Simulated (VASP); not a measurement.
# NbB2 (P6/mmm) in VASP: single point with PBEsol

Aim: the single point of NbB2 with PBEsol.

Everything below comes from runs of VASP 6.6.1. Logs are shortened: lines on timing, memory, paths and dates and some standing lists are left out, and cuts for length are marked.

## (1) The cell of the first run

It takes space group P6/mmm (No. 191, hexagonal). The conventional cell has a = 3.086 Å, b = 3.086 Å, c = 3.306 Å, α = 90.00°, β = 90.00°, γ = 120.00°. Nb (site symmetry 6/mmm) has 12 B at 2.43 Å and 8 Nb at 3.09 to 3.31 Å within 3.4 Å. B (site symmetry -6m2) has 3 B at 1.78 Å and 6 Nb at 2.43 Å within 2.5 Å.

## (2) Single point, PBEsol, collinear spin

Input file INCAR:

```
ALGO     = Normal         # electronic algorithm
EDIFF    = 1E-6           # SCF threshold, eV
ENCUT    = 500            # plane-wave cutoff, eV
GGA      = PS             # functional
GGA_COMPAT= F            
ISIF     = 2              # what is computed and relaxed
ISMEAR   = 0              # smearing method
ISPIN    = 2              # spin polarisation
LASPH    = T              # aspherical terms in the spheres
LCHARG   = F              # write CHGCAR
LMAXMIX  = 4              # l up to which the mixer works
LORBIT   = 11             # projections on sites
LREAL    = F              # projectors in reciprocal space
LWAVE    = F              # write WAVECAR
MAGMOM   = 1 0 0          # initial moments
NBANDS   = 20             # bands
NELM     = 200            # most SCF steps
PREC     = Accurate       # precision mode
SIGMA    = 0.1            # smearing width, eV
```

Input file KPOINTS:

```
k-points
0
Gamma
  6 6 6
```

Input file POSCAR:

```
NbB2
1.0
    3.0860000000      0.0000000000      0.0000000000
   -1.5430000000      2.6725543961      0.0000000000
    0.0000000000      0.0000000000      3.3060000000
Nb B
1 2
Direct
    0.0000000000      0.0000000000      0.0000000000
    0.3333333333      0.6666666667      0.5000000000
    0.6666666667      0.3333333333      0.5000000000
```

Potentials or basis: VASP PAW PBE potentials, release 64 (Nb_sv, B).

The run is started by

```
$ cat potpaw_PBE.64/Nb_sv/POTCAR potpaw_PBE.64/B/POTCAR > POTCAR
$ mpirun -np 1 vasp_std > vasp.out
```

OUTCAR:

```text
EDIFF = 1E-6
   ENCUT = 500
   GGA = PS
   ISIF = 2
   ISMEAR = 0
   ISPIN = 2
   LASPH = T
   LORBIT = 11
   LREAL = F
   NELM = 200
   PREC = Accurate

 ion  position               nearest neighbor table
   1  0.000  0.000  0.000-   2 2.43   3 2.43   2 2.43   3 2.43   3 2.43   3 2.43   2 2.43   2 2.43
                             3 2.43   3 2.43   2 2.43   2 2.43
   2  0.333  0.667  0.500-   3 1.78   3 1.78   3 1.78   1 2.43   1 2.43   1 2.43   1 2.43   1 2.43
                             1 2.43
   3  0.667  0.333  0.500-   2 1.78   2 1.78   2 1.78   1 2.43   1 2.43   1 2.43   1 2.43   1 2.43
                             1 2.43

  LATTYP: Found a hexagonal cell.
 ALAT       =     3.0860000000
 C/A-ratio  =     1.0712896954

  Lattice vectors:

 A1 = (   3.0860000000,   0.0000000000,   0.0000000000)
 A2 = (  -1.5430000000,   2.6725543961,   0.0000000000)
 A3 = (   0.0000000000,   0.0000000000,   3.3060000000)

Analysis of symmetry for initial positions (statically):
=====================================================================
 Subroutine PRICEL returns:
 Original cell was already a primitive cell.

 Routine SETGRP: Setting up the symmetry group for a
 hexagonal supercell.

 Subroutine GETGRP returns: Found 24 space group operations
 (whereof 24 operations were pure point group operations)
 out of a pool of 24 trial point group operations.

The static configuration has the point symmetry D_6h.

Analysis of symmetry for dynamics (positions and initial velocities):
=====================================================================
 Subroutine PRICEL returns:
 Original cell was already a primitive cell.

 Routine SETGRP: Setting up the symmetry group for a
 hexagonal supercell.

 Subroutine GETGRP returns: Found 24 space group operations
 (whereof 24 operations were pure point group operations)
 out of a pool of 24 trial point group operations.

The dynamic configuration has the point symmetry D_6h.

Analysis of structural, dynamic, and magnetic symmetry:
=====================================================================
 Subroutine PRICEL returns:
 Original cell was already a primitive cell.

 Routine SETGRP: Setting up the symmetry group for a
 hexagonal supercell.

 Subroutine GETGRP returns: Found 24 space group operations
 (whereof 24 operations were pure point group operations)
 out of a pool of 24 trial point group operations.

The overall configuration has the point symmetry D_6h.

 Subroutine INISYM returns: Found 24 space group operations
 (whereof 24 operations are pure point group operations),
 and found     1 'primitive' translations

----------------------------------------------------------------------------------------

                                     Primitive cell

  volume of cell :      27.2662

  direct lattice vectors                    reciprocal lattice vectors
     3.086000000  0.000000000  0.000000000     0.324044070  0.187086931  0.000000000
    -1.543000000  2.672554396  0.000000000     0.000000000  0.374173862  0.000000000
     0.000000000  0.000000000  3.306000000     0.000000000  0.000000000  0.302480339

  length of vectors
     3.086000000  3.086000000  3.306000000     0.374173862  0.374173862  0.302480339

  position of ions in fractional coordinates (direct lattice)
     0.000000000  0.000000000  0.000000000
     0.333333333  0.666666667  0.500000000
     0.666666667  0.333333333  0.500000000

  ion indices of the primitive-cell ions
   primitive index   ion index
                 1           1
                 2           2
                 3           3

----------------------------------------------------------------------------------------

 KPOINTS: k-points

Automatic generation of k-mesh.
 Grid dimensions read from file:
 generate k-points for:    6    6    6

 Generating k-lattice:

  Cartesian coordinates                     Fractional coordinates (reciprocal lattice)
     0.054007345  0.031181155  0.000000000     0.166666667  0.000000000  0.000000000
     0.000000000  0.062362310  0.000000000     0.000000000  0.166666667  0.000000000
     0.000000000  0.000000000  0.050413390     0.000000000  0.000000000  0.166666667

  Length of vectors
     0.062362310  0.062362310  0.050413390

  Shift w.r.t. Gamma in fractional coordinates (k-lattice)
     0.000000000  0.000000000  0.000000000

 Subroutine IBZKPT returns following result:
 ===========================================

 Found     28 irreducible k-points:

 Following reciprocal coordinates:
            Coordinates               Weight
  0.000000  0.000000  0.000000      1.000000
  0.166667 -0.000000  0.000000      6.000000
  0.333333  0.000000  0.000000      6.000000
  0.500000 -0.000000  0.000000      3.000000
  0.166667  0.166667  0.000000      6.000000
  0.333333  0.166667  0.000000     12.000000
[... 16 lines left out ...]
  0.166667 -0.000000  0.500000      6.000000
  0.333333  0.000000  0.500000      6.000000
 [... further k-points ...]
   k-points           NKPTS =     28   k-points in BZ     NKDIM =     28   number of bands    NBANDS=     20
   number of dos      NEDOS =    301   number of ions     NIONS =      3
   total plane-waves  NPLWV =  13824
   dimension x,y,z NGX =    24 NGY =   24 NGZ =   24
   dimension x,y,z NGXF=    48 NGYF=   48 NGZF=   48
   ions per type =               1   2
   NGX,Y,Z   is equivalent  to a cutoff of  12.93, 12.93, 12.07 a.u.
   NGXF,Y,Z  is equivalent  to a cutoff of  25.86, 25.86, 24.14 a.u.
 SYSTEM =  unknown system
   PREC   = accura    normal or accurate (medium, high low for compatibility)
   ISTART =      0    job   : 0-new  1-cont  2-samecut
   ICHARG =      2    charge: 1-file 2-atom 10-const
   ISPIN  =      2    spin polarized calculation?
   LNONCOLLINEAR =      F non collinear calculations
   LSORBIT =      F    spin-orbit coupling
   LASPH  =      T    aspherical Exc in radial PAW
   ENCUT  =  500.0 eV  36.75 Ry    6.06 a.u.   5.63  5.63  6.03*2*pi/ulx,y,z
   NELM   =    200;   NELMIN=  2; NELMDL= -5     # of ELM steps
   EDIFF  = 0.1E-05   stopping-criterion for ELM
   LREAL  =      F    real-space projection
   EDIFFG = 0.1E-04   stopping-criterion for IOM
   NSW    =      0    number of steps for IOM
   IBRION =     -1    ionic relax: 0-MD 1-quasi-New 2-CG
   NFREE  =      0    steps in history (QN), initial steepest desc. (CG)
   ISIF   =      2    stress and relaxation
   ISYM   =      2    0-nonsym 1-usesym 2-fastsym
   POTIM  = 0.5000    time-step for ionic-motion
   TEBEG  =    0.0;   TEEND  =   0.0 temperature during run
   PSTRESS=    0.0 pullay stress
   NELECT =      19.0000    total number of electrons
   NUPDOWN=      -1.0000    fix difference up-down
   EMIN   =  10.00;   EMAX   =-10.00  energy-range for DOS
   EFERMI =   0.00;   METHOD = LEGACY
   ISMEAR =     0;   SIGMA  =   0.10  broadening in eV -4-tet -1-fermi 0-gaus
   EFERMI_NEDOS =   21; number of points for ismear=-14 and -15
   IALGO  =     38    algorithm
   IMIX   =      4    mixing-type and parameters
     AMIX     =   0.40;   BMIX     =  1.00
     AMIX_MAG =   1.60;   BMIX_MAG =  1.00
  volume/ion in A,a.u.               =       9.09        61.33
  Fermi-wavevector in a.u.,A,eV,Ry     =   1.451390  2.742730 28.661138  2.106534
  Thomas-Fermi vector in A             =   2.568893
   LORBIT       =     11    0 simple, 1 ext, 2 COOP (PROOUT), +10 PAW based schemes
   GGA     = PS    functional components
   LHFCALC =     F    Hartree Fock is set to
   AEXX    =    0.0000 exact exchange contribution
   IVDW    =     0    specifies the selected vdW correction
   LEPSILON=     F    determine dielectric tensor
   LRPA    =     F    only Hartree local field effects (RPA)
 spin polarized calculation
 Gauss-broadening in eV      SIGMA  =   0.10
  energy-cutoff  :      500.00
  volume of cell :       27.27
 maximum number of plane-waves:       721
 NGX is ok and might be reduce to    24
   NGX = 11   NGY = 11   NGZ = 13

 number of electron      19.0000000 magnetization       0.0004548

 number of electron      19.0000000 magnetization      -0.0000858

 Free energy of the ion-electron system (eV)
  ---------------------------------------------------
  ext. energy  EPLUGINS =         0.00000000
  ---------------------------------------------------
  free energy    TOTEN  =       -27.39102351 eV

  energy without entropy =      -27.38573629  energy(sigma->0) =      -27.38837990

 E-fermi :  12.5757     XC(G=0): -13.2425

 val. band max:       12.4742943244   @ k =   0.1667  -0.0000   0.1667
 cond. band min:      12.5822851245   @ k =   0.1667  -0.0000   0.3333
 fundamental gap:      0.1079908001
 Fermi energy:        12.5756848609

 spin component 1

 k-point     1 :       0.0000    0.0000    0.0000
  band No.  band energies     occupation
      1     -42.9657      1.00000
      2     -19.1779      1.00000
      3     -18.7191      1.00000
      4     -18.7191      1.00000
      5      -1.7284      1.00000
      6       8.2842      1.00000
[... 12 lines left out ...]
     19      28.3206      0.00000
[... 513 lines left out ...]
      4     -18.8172      1.00000
      5       1.0013      1.00000
      6       5.4536      1.00000
[... 12 lines left out ...]
     19      25.3531      0.00000
     20      27.9414      0.00000

 [... further k-points ...]

 spin component 2

 k-point     1 :       0.0000    0.0000    0.0000
  band No.  band energies     occupation
      1     -42.9660      1.00000
      2     -19.1780      1.00000
      3     -18.7192      1.00000
      4     -18.7192      1.00000
      5      -1.7285      1.00000
      6       8.2841      1.00000
[... 12 lines left out ...]
     19      28.3205      0.00000
[... 513 lines left out ...]
      4     -18.8173      1.00000
      5       1.0013      1.00000
      6       5.4536      1.00000
[... 12 lines left out ...]
     19      25.3530      0.00000
     20      27.9409      0.00000

 [... further k-points ...]

------------------------ aborting loop because EDIFF is reached ----------------------------------------

  FORCE on cell =-STRESS in cart. coord.  units (eV):
  Direction    XX          YY          ZZ          XY          YZ          ZX
  --------------------------------------------------------------------------------------
  -------------------------------------------------------------------------------------
  Total        0.1918632      0.1918632     -0.1341509      0.0000000      0.0000000      0.0000000
  in kB       11.2739692     11.2739692     -7.8827726      0.0000000      0.0000000      0.0000000
  external PRESSURE =       4.8883886 kB  Pullay stress =       0.0000000 kB

 VOLUME and BASIS-vectors are now :
 -----------------------------------------------------------------------------
  energy-cutoff  :      500.00
  volume of cell :       27.27
      direct lattice vectors                 reciprocal lattice vectors
     3.086000000  0.000000000  0.000000000     0.324044070  0.187086931  0.000000000
    -1.543000000  2.672554396  0.000000000     0.000000000  0.374173862  0.000000000
     0.000000000  0.000000000  3.306000000     0.000000000  0.000000000  0.302480339

 POSITION                                       TOTAL-FORCE (eV/Angst)
 -----------------------------------------------------------------------------------
      0.00000      0.00000      0.00000        -0.000000      0.000000      0.000000
     -0.00000      1.78170      1.65300        -0.000000      0.000000     -0.000000
      1.54300      0.89085      1.65300         0.000000      0.000000      0.000000
 -----------------------------------------------------------------------------------
    total drift:                               -0.000000      0.000000      0.000000

  FREE ENERGIE OF THE ION-ELECTRON SYSTEM (eV)
  ---------------------------------------------------
  free  energy   TOTEN  =       -27.3910235137 eV

  energy  without entropy=      -27.3857362931  energy(sigma->0) =      -27.38837990

 total charge

# of ion       s       p       d       tot
------------------------------------------
    1        2.153   6.057   2.584  10.793
    2        0.666   1.305   0.000   1.972
    3        0.666   1.305   0.000   1.972
--------------------------------------------------
tot          3.485   8.668   2.584  14.737

 magnetization (x)

# of ion       s       p       d       tot
------------------------------------------
    1       -0.000   0.000  -0.000  -0.000
    2        0.000   0.000   0.000   0.000
    3        0.000   0.000   0.000   0.000
--------------------------------------------------
tot          0.000   0.000  -0.000  -0.000
```

Run time: 13 s. Hardware: 1 thread of Intel Xeon 8481C, shared host; peak memory 0.16 GiB.

What came out:

```yaml
Free_energy: -27.3910 eV
Pressure: 0.5 GPa
Net_moment: 0.00 μB per cell
Valence_electrons_inside_the_program's_atomic_spheres: Nb 10.79; B 1.97
```

Stress tensor (GPa, compression positive):
```
 1.13  0.00  0.00
 0.00  1.13  0.00
 0.00  0.00 -0.79
```

Caveat: the k points lie up to 0.39 Å⁻¹ apart; the PAW data sets were made with another functional, which shifts forces and pressure a little.
